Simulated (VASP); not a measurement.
# TaRu (Cm) in VASP: a series of runs, part 2 of 2

VASP 6.6.1. Earlier steps stand in the parts before.

## 3. Electric field gradients, PBEsol

INCAR

```
PREC = Accurate
ENCUT = 400
EDIFF = 1E-8
ISMEAR = -1
SIGMA = 0.05
LREAL = F
LASPH = T
NELM = 120
ALGO = Normal
ISIF = 2
LWAVE = F
LCHARG = F
GGA = PS
LEFG = T
NBANDS = 20
GGA_COMPAT = F
```

KPOINTS

```
regular mesh
0
Gamma
  10 10 9
```

POSCAR

```
TaRu
1.0
    3.0530000000      0.0000000000      0.0000000000
    0.0000000000      3.0530000000      0.0000000000
    0.0000000000      0.0000000000      3.3890000000
Ta Ru
1 1
Direct
    0.4100000000      0.4100000000      0.4100000000
    0.0900000000      0.0900000000      0.0900000000
```

Potentials or basis: VASP PAW PBE potentials, release 64 (Ta_pv, Ru_pv).

Started as:

```
$ cat potpaw_PBE.64/Ta_pv/POTCAR potpaw_PBE.64/Ru_pv/POTCAR > POTCAR
$ mpirun -np 1 vasp_std > vasp.out
```

OUTCAR:

```text
PREC = Accurate
   ENCUT = 400
   EDIFF = 1E-8
   ISMEAR = -1
   LREAL = F
   LASPH = T
   NELM = 120
   ISIF = 2
   GGA = PS

 ion  position               nearest neighbor table
   1  0.410  0.410  0.410-   2 1.76   2 2.54   2 2.54   2 2.69   2 3.13   2 3.25   2 3.25
   2  0.090  0.090  0.090-   1 1.76   1 2.54   1 2.54   1 2.69   1 3.13   1 3.25   1 3.25

  LATTYP: Found a simple tetragonal cell.
 ALAT       =     3.0530000000
 C/A-ratio  =     1.1100556829

  Lattice vectors:

 A1 = (   3.0530000000,   0.0000000000,   0.0000000000)
 A2 = (   0.0000000000,   3.0530000000,   0.0000000000)
 A3 = (   0.0000000000,   0.0000000000,   3.3890000000)

Analysis of symmetry for initial positions (statically):
=====================================================================
 Subroutine PRICEL returns:
 Original cell was already a primitive cell.

 Routine SETGRP: Setting up the symmetry group for a
 simple tetragonal supercell.

 Subroutine GETGRP returns: Found  2 space group operations
 (whereof  2 operations were pure point group operations)
 out of a pool of 16 trial point group operations.

The static configuration has the point symmetry C_1h.

Analysis of symmetry for dynamics (positions and initial velocities):
=====================================================================
 Subroutine PRICEL returns:
 Original cell was already a primitive cell.

 Routine SETGRP: Setting up the symmetry group for a
 simple tetragonal supercell.

 Subroutine GETGRP returns: Found  2 space group operations
 (whereof  2 operations were pure point group operations)
 out of a pool of 16 trial point group operations.

The dynamic configuration has the point symmetry C_1h.

 Subroutine INISYM returns: Found  2 space group operations
 (whereof  2 operations are pure point group operations),
 and found     1 'primitive' translations

----------------------------------------------------------------------------------------

                                     Primitive cell

  volume of cell :      31.5882

  direct lattice vectors                    reciprocal lattice vectors
     3.053000000  0.000000000  0.000000000     0.327546675  0.000000000  0.000000000
     0.000000000  3.053000000  0.000000000     0.000000000  0.327546675  0.000000000
     0.000000000  0.000000000  3.389000000     0.000000000  0.000000000  0.295072293

  length of vectors
     3.053000000  3.053000000  3.389000000     0.327546675  0.327546675  0.295072293

  position of ions in fractional coordinates (direct lattice)
     0.410000000  0.410000000  0.410000000
     0.090000000  0.090000000  0.090000000

  ion indices of the primitive-cell ions
   primitive index   ion index
                 1           1
                 2           2

----------------------------------------------------------------------------------------

 KPOINTS: regular mesh
[... 70 lines left out ...]
   EDIFFG = 0.1E-06   stopping-criterion for IOM
   NSW    =      0    number of steps for IOM
   IBRION =     -1    ionic relax: 0-MD 1-quasi-New 2-CG
   NFREE  =      0    steps in history (QN), initial steepest desc. (CG)
   ISIF   =      2    stress and relaxation
   ISYM   =      2    0-nonsym 1-usesym 2-fastsym
   POTIM  = 0.5000    time-step for ionic-motion
   TEBEG  =    0.0;   TEEND  =   0.0 temperature during run
   PSTRESS=    0.0 pullay stress
   NELECT =      25.0000    total number of electrons
   NUPDOWN=      -1.0000    fix difference up-down
   EMIN   =  10.00;   EMAX   =-10.00  energy-range for DOS
   EFERMI =   0.00;   METHOD = LEGACY
   ISMEAR =    -1;   SIGMA  =   0.05  broadening in eV -4-tet -1-fermi 0-gaus
   EFERMI_NEDOS =   21; number of points for ismear=-14 and -15
   IALGO  =     38    algorithm
   IMIX   =      4    mixing-type and parameters
     AMIX     =   0.40;   BMIX     =  1.00
     AMIX_MAG =   1.60;   BMIX_MAG =  1.00
  volume/ion in A,a.u.               =      15.79       106.58
  Fermi-wavevector in a.u.,A,eV,Ry     =   1.514304  2.861620 31.199751  2.293117
  Thomas-Fermi vector in A             =   2.623980
   LORBIT       =      0    0 simple, 1 ext, 2 COOP (PROOUT), +10 PAW based schemes
   GGA     = PS    functional components
   LHFCALC =     F    Hartree Fock is set to
   AEXX    =    0.0000 exact exchange contribution
   IVDW    =     0    specifies the selected vdW correction
   LEPSILON=     F    determine dielectric tensor
   LRPA    =     F    only Hartree local field effects (RPA)
 non-spin polarized calculation
  energy-cutoff  :      400.00
  volume of cell :       31.59
 maximum number of plane-waves:       596
   NGX =  9   NGY =  9   NGZ = 11

 number of electron      24.9999995 magnetization

 Free energy of the ion-electron system (eV)
  ---------------------------------------------------
  ext. energy  EPLUGINS =         0.00000000
  ---------------------------------------------------
  free energy    TOTEN  =       -15.50514253 eV

  energy without entropy =      -15.49402366  energy(sigma->0) =      -15.49958310

 E-fermi :   9.0886     XC(G=0): -13.0315

 val. band max:        9.0861276432   @ k =   0.5000   0.1000   0.2222
 cond. band min:       9.0903739173   @ k =   0.4000   0.4000   0.4444
 fundamental gap:      0.0042462741
 Fermi energy:         9.0885959512

 k-point     1 :       0.0000    0.0000    0.0000
  band No.  band energies     occupation
      1     -36.7945      2.00000
      2     -34.1418      2.00000
      3     -34.1113      2.00000
      4     -25.4275      2.00000
      5     -25.4102      2.00000
      6     -24.5784      2.00000
[... 541 lines left out ...]
     19      18.0957      0.00000
     20      20.3563      0.00000

 [... further k-points ...]

------------------------ aborting loop because EDIFF is reached ----------------------------------------

  FORCE on cell =-STRESS in cart. coord.  units (eV):
  Direction    XX          YY          ZZ          XY          YZ          ZX
  --------------------------------------------------------------------------------------
  -------------------------------------------------------------------------------------
  Total       23.4608308     23.4608308     24.2295256     14.8928345     17.4241244     17.4241245
  in kB     1189.9502160   1189.9502160   1228.9389687    755.3752808    883.7641235    883.7641287
  external PRESSURE =    1202.9464669 kB  Pullay stress =       0.0000000 kB

 VOLUME and BASIS-vectors are now :
 -----------------------------------------------------------------------------
  energy-cutoff  :      400.00
  volume of cell :       31.59
      direct lattice vectors                 reciprocal lattice vectors
     3.053000000  0.000000000  0.000000000     0.327546675  0.000000000  0.000000000
     0.000000000  3.053000000  0.000000000     0.000000000  0.327546675  0.000000000
     0.000000000  0.000000000  3.389000000     0.000000000  0.000000000  0.295072293

 POSITION                                       TOTAL-FORCE (eV/Angst)
 -----------------------------------------------------------------------------------
      1.25173      1.25173      1.38949        17.919878     17.919878     20.715084
      0.27477      0.27477      0.30501       -17.919878    -17.919878    -20.715084
 -----------------------------------------------------------------------------------
    total drift:                                0.000152      0.000152      0.000527

  FREE ENERGIE OF THE ION-ELECTRON SYSTEM (eV)
  ---------------------------------------------------
  free  energy   TOTEN  =       -15.5051425325 eV

  energy  without entropy=      -15.4940236603  energy(sigma->0) =      -15.49958310

 Electric field gradients (V/A^2)
---------------------------------------------------------------------
 ion       V_xx      V_yy      V_zz      V_xy      V_xz      V_yz
---------------------------------------------------------------------
   1      -9.444    -9.444    18.888    91.838   127.858   127.858
   2     -14.299   -14.299    28.597    72.064   109.287   109.287
---------------------------------------------------------------------

 Electric field gradients after diagonalization (V/A^2)
 (convention: |V_zz| > |V_xx| > |V_yy|)
----------------------------------------------------------------------
 ion       V_xx      V_yy      V_zz     asymmetry (V_yy - V_xx)/ V_zz
----------------------------------------------------------------------
   1    -132.945  -101.282   234.227       0.135
   2    -112.060   -86.362   198.422       0.130
----------------------------------------------------------------------

           NMR quadrupolar parameters

 Cq : quadrupolar parameter    Cq=e*Q*V_zz/h
 eta: asymmetry parameters     (V_yy - V_xx)/ V_zz
 Q  : nuclear electric quadrupole moment in mb (millibarn)
----------------------------------------------------------------------
 ion       Cq(MHz)       eta       Q (mb)
----------------------------------------------------------------------
   1       0.566       0.135       1.000
   2       0.480       0.130       1.000
----------------------------------------------------------------------
```

OSZICAR:

```text
N       E                     dE             d eps       ncg     rms          rms(c)
DAV:   1     0.205963952134E+03    0.20596E+03   -0.12276E+04 10056   0.108E+03
DAV:   2    -0.110997395374E+02   -0.21706E+03   -0.21221E+03 10868   0.363E+02
DAV:   3    -0.160529223525E+02   -0.49532E+01   -0.49255E+01 11532   0.577E+01
DAV:   4    -0.160936321232E+02   -0.40710E-01   -0.40642E-01 12708   0.513E+00
DAV:   5    -0.160942650055E+02   -0.63288E-03   -0.63188E-03 11440   0.563E-01    0.379E+01
DAV:   6    -0.156581568303E+02    0.43611E+00   -0.70797E-01 11340   0.775E+00    0.219E+01
DAV:   7    -0.156400699426E+02    0.18087E-01   -0.15319E+00 11780   0.115E+01    0.351E+00
DAV:   8    -0.155070010185E+02    0.13307E+00   -0.64015E-01 11652   0.720E+00    0.583E-01
DAV:   9    -0.155051246210E+02    0.18764E-02   -0.19317E-02 11780   0.151E+00    0.209E-01
DAV:  10    -0.155051461535E+02   -0.21532E-04   -0.12737E-03 11676   0.325E-01    0.629E-02
DAV:  11    -0.155051428857E+02    0.32678E-05   -0.93954E-05 12212   0.918E-02    0.165E-02
DAV:  12    -0.155051428339E+02    0.51808E-07   -0.44128E-06 12272   0.187E-02    0.469E-03
DAV:  13    -0.155051426132E+02    0.22075E-06   -0.30035E-07 12164   0.643E-03    0.175E-03
DAV:  14    -0.155051425360E+02    0.77156E-07   -0.28683E-08 11072   0.167E-03    0.305E-04
DAV:  15    -0.155051425325E+02    0.35357E-08   -0.20880E-09  7188   0.486E-04
   1 F= -.15505143E+02 E0= -.15499583E+02  d E =-.111189E-01
```

Run time: 66 s. Hardware: 1 thread of Intel Xeon Platinum 8559C (Emerald Rapids), shared host; peak memory 0.21 GiB.

What came out:

```yaml
Free_energy: -15.5051 eV
Pressure: 120.3 GPa
Largest_force: 32.732 eV/Å
Band_gap_on_the_k_mesh: zero (an odd number of electrons rules out a gap without spin polarisation)
Largest_electric_field_gradient_by_atom: Ta +234.2; Ru +198.4 V/Å²
```

Forces in eV/Å, atoms in the order of the input:
```
Ta   17.920  17.920  20.715
Ru  -17.920 -17.920 -20.715
```

Levels at points of the mesh, in eV from the Fermi level:
| k point | band 9 | band 10 | band 11 | band 12 | band 13 | band 14 | band 15 | band 16 |
| --- | --- | --- | --- | --- | --- | --- | --- | --- |
| (0.00, 0.00, 0.00) | -6.46 | -3.67 | -3.64 | -2.55 | 0.39 | 0.70 | 3.63 | 3.73 |
| (0.50, 0.00, 0.00) | -4.82 | -4.09 | -3.06 | -2.42 | -0.41 | 1.27 | 1.98 | 5.50 |
| (0.50, 0.50, 0.00) | -4.58 | -4.33 | -1.58 | -0.44 | 1.40 | 1.70 | 1.90 | 4.63 |

Electric field gradients, principal values (V/Å²):
| atom | least | middle | greatest (by size) |
| --- | --- | --- | --- |
| 1 Ta | -101.282 | -132.945 | 234.227 |
| 2 Ru | -86.362 | -112.060 | 198.422 |

Caveat: atoms lie so close that the PAW spheres overlap strongly, which falsifies energies and pressures; the cell stands under pressure; without QUAD_EFG the Cq values of the log hold for a quadrupole moment of 1 mb, not for the nuclei; the PAW data sets were made with another functional, which shifts forces and pressure a little; spin-orbit coupling is left out, which moves the levels of the heavy elements.
